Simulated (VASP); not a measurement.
# Shielding tensors and field gradients of CaF2 (Fluorite)

What are the shielding tensors of CaF2 (Fluorite)? The cell is of the fluorite type, one of the forms listed for this formula, which need not be the common one. The start is a cell from a database of measured crystal structures.

Program: VASP 6.6.1. Level of theory: PBE; plane waves and PAW (Ca_sv, F), in the first sound run; inputs show where later runs differ. Results are calculated unless marked as measured.

This is a report of a sequence of runs, with most program output left out.

### Step 1. Set-up

It takes space group Fm-3m (No. 225, cubic). The conventional cell has a = 5.462 Å, b = 5.462 Å, c = 5.462 Å, α = 90.00°, β = 90.00°, γ = 90.00°. Nearest to Ca lie 8 F at 2.37 Å. Nearest to F lie 4 Ca at 2.37 Å. Farther neighbours and most contacts between anions are not listed.

### Step 2. Ground state

The next steps need an insulator, so the gap is checked first.

INCAR

```
SYSTEM = CaF2
PREC = Accurate
ENCUT = 520
EDIFF = 1E-07
NELM = 100
ISMEAR = 0
SIGMA = 0.01
LREAL = .FALSE.
ALGO = Normal
GGA = PE
NBANDS = 18
LORBIT = 11
LWAVE = .FALSE.
LCHARG = .FALSE.
KPAR = 2
```

POSCAR

```
CaF2
1.0
    0.0000000000      2.7310000000      2.7310000000
    2.7310000000      0.0000000000      2.7310000000
    2.7310000000      2.7310000000      0.0000000000
Ca F
1 2
Direct
    0.0000000000      0.0000000000      0.0000000000
    0.7500000000      0.7500000000      0.7500000000
    0.2500000000      0.2500000000      0.2500000000
```

KPOINTS

```
Automatic mesh
0
Gamma
6 6 6
0 0 0
```

PAW data sets: Ca_sv and F (PBE family, release 64).

Launch:

```sh
$ mpirun -np 2 vasp_std
```

Wall time 16 s (2 MPI ranks of AMD EPYC 7R43, shared host); peak memory 0.27 GiB.

The gap is read on the k-mesh alone, so it is an upper bound where the band edges lie off the mesh.

Numbers from this step:

* free energy (TOTEN): -17.33 eV
* Fermi energy: -0.9119 eV
* pressure: 2.470 GPa
* gap on the k-mesh: 7.278 eV
* least direct gap on the k-mesh: 7.534 eV

The cell has a gap of 7.28 eV on this mesh and a pressure of +2.5 GPa, which holds the misfit of the given cell and coordinates with this functional, and any error of cutoff, mesh and data sets.

### Step 3. Shielding tensors

This step: chemical shifts by linear response (GIPAW), PBE; plane waves and PAW (Ca_sv, F) (VASP 6.6.1).

LCHIMAG computes the induced currents by linear response. It needs tightly converged orbitals and a cutoff well above the default; LEFG adds the field gradients at no cost.

INCAR

```
SYSTEM = CaF2
PREC = Accurate
ENCUT = 560
EDIFF = 1E-09
NELM = 100
ISMEAR = 0
SIGMA = 0.01
LREAL = .FALSE.
ALGO = Normal
GGA = PE
NBANDS = 18
LWAVE = .FALSE.
LCHARG = .FALSE.
KPAR = 2
LCHIMAG = .TRUE.
LEFG = .TRUE.
DQ = 0.001
ICHIBARE = 1
LNMR_SYM_RED = .TRUE.
```

POSCAR is that of step 2.

KPOINTS is that of step 2.

Launch:

```sh
$ mpirun -np 2 vasp_std
```

Run time: 6.3 min. Hardware: 2 MPI ranks; peak memory 0.38 GiB.

This step gave:

```
Fermi energy : -0.9142 eV
pressure     : 2.487 GPa
```

Valence and core; the G = 0 term is that of a spherical sample. NMR shielding, by row:

```tsv
atom	isotropic shielding (ppm)	span (ppm)	skew	isotropic shielding without the G = 0 term (ppm)
Ca1	1134	0	-	1126
F2	218.5	0	-	210.3
F3	218.5	0	-	210.3
```

Ordered as |Vzz| ≥ |Vxx| ≥ |Vyy|, the program's way. Electric field gradients, by row:

```tsv
atom	Vxx (V/Å²)	Vyy (V/Å²)	Vzz (V/Å²)	asymmetry
Ca1	0	0	-0.001	-
F2	0.002	0.002	-0.004	-
F3	0.002	0.002	-0.004	-
```

### Step 4. Another functional

This step: chemical shifts by linear response (GIPAW), LDA; plane waves and PAW (Ca_sv, F) (VASP 6.6.1).

The functional is changed, to see how much the shieldings depend on it.

Changes to INCAR since step 3:

```diff
@@ -9,3 +9,3 @@
 ALGO = Normal
-GGA = PE
+GGA = CA
 NBANDS = 18
```

POSCAR is that of step 3.

KPOINTS is that of step 3.

Launch:

```sh
$ mpirun -np 2 vasp_std
```

It took 6.1 min on 2 MPI ranks; peak memory 0.35 GiB.

The PAW data sets were made with PBE, though LDA sets exist; this is a small mismatch.

Numbers from this step:

```yaml
free_energy_toten: -19.09 eV
fermi_energy: -1.326 eV
pressure: -6.060 GPa
gap_on_the_k_mesh: 6.912 eV
least_direct_gap_on_the_k_mesh: 7.173 eV
```

Valence and core; the G = 0 term is that of a spherical sample. NMR shielding, by row:

```tsv
atom	isotropic shielding (ppm)	span (ppm)	skew	isotropic shielding without the G = 0 term (ppm)
Ca1	1114	0	-	1106
F2	197.8	0	-	189.6
F3	197.8	0	-	189.6
```

Ordered as |Vzz| ≥ |Vxx| ≥ |Vyy|, the program's way. Electric field gradients, by row:

```tsv
atom	Vxx (V/Å²)	Vyy (V/Å²)	Vzz (V/Å²)	asymmetry
Ca1	0	0	-0.001	-
F2	0.002	0.002	-0.004	-
F3	0.002	0.002	-0.004	-
```

Against the first shielding run the largest change is -20.6 ppm, on F2.

### Step 5. Summary

This step: chemical shifts by linear response (GIPAW), PBE, LDA; plane waves and PAW (VASP 6.6.1).

This step runs nothing: it gathers the runs above.

Isotropic shieldings. Cost is wall time times ranks on a shared host. Shieldings by setting:

```tsv
run	ENCUT (eV)	k mesh	Ca1, Wyckoff letter a (ppm)	F2, Wyckoff letter c (ppm)	cost (core minutes)
first shielding run	560	6x6x6	1134	218.5	12.5
another functional	560	6x6x6	1114	197.8	12.14
```

### Step 6. Outcome

| Quantity | Value |
| --- | --- |
| Ca, isotropic shielding | 1134.2 ppm |
| F, isotropic shielding | 218.5 ppm |

**Reading.** At PBE, in the first shielding run, the isotropic shieldings are Ca 1134.2 ppm; F 218.5 ppm. In the first shielding run all tensors are isotropic to 0.5 ppm, as the cubic site symmetry asks. In the undistorted cell the field gradients vanish by symmetry; what its table shows is numerical noise. Against the first shielding run, the one with another functional moves the shieldings by at most 21 ppm. Shifts were not obtained, since a shift is the shielding of a reference compound, computed alike, less these values. The G = 0 term is the part set by the sample's shape, taken here for a sphere. Semilocal functionals put the empty Ca 3d states too low, a known bias of shieldings near Ca. No finer mesh was run, so convergence in it isn't shown. VASP's guide advises LASPH and NLSPLINE for shieldings, which this input doesn't set; the effect wasn't tested. Where the functional isn't the one that the data sets were made with, the shieldings hold that mismatch too. The cell is of the fluorite type, one of the forms listed for this formula, which need not be the common one.

[Lines on the potential files, build, host, timing and source positions are cut from VASP's logs without a mark.]

[Logs are printed without paths, hosts, clocks, repeated set-up lines and the standing remarks that a program may print on its own settings, such as how far it seeks lower states.]

[Hosts, paths, dates, database ids (printed as entryN), source tags and the programs' standing remarks are cut or masked in the printed files.]
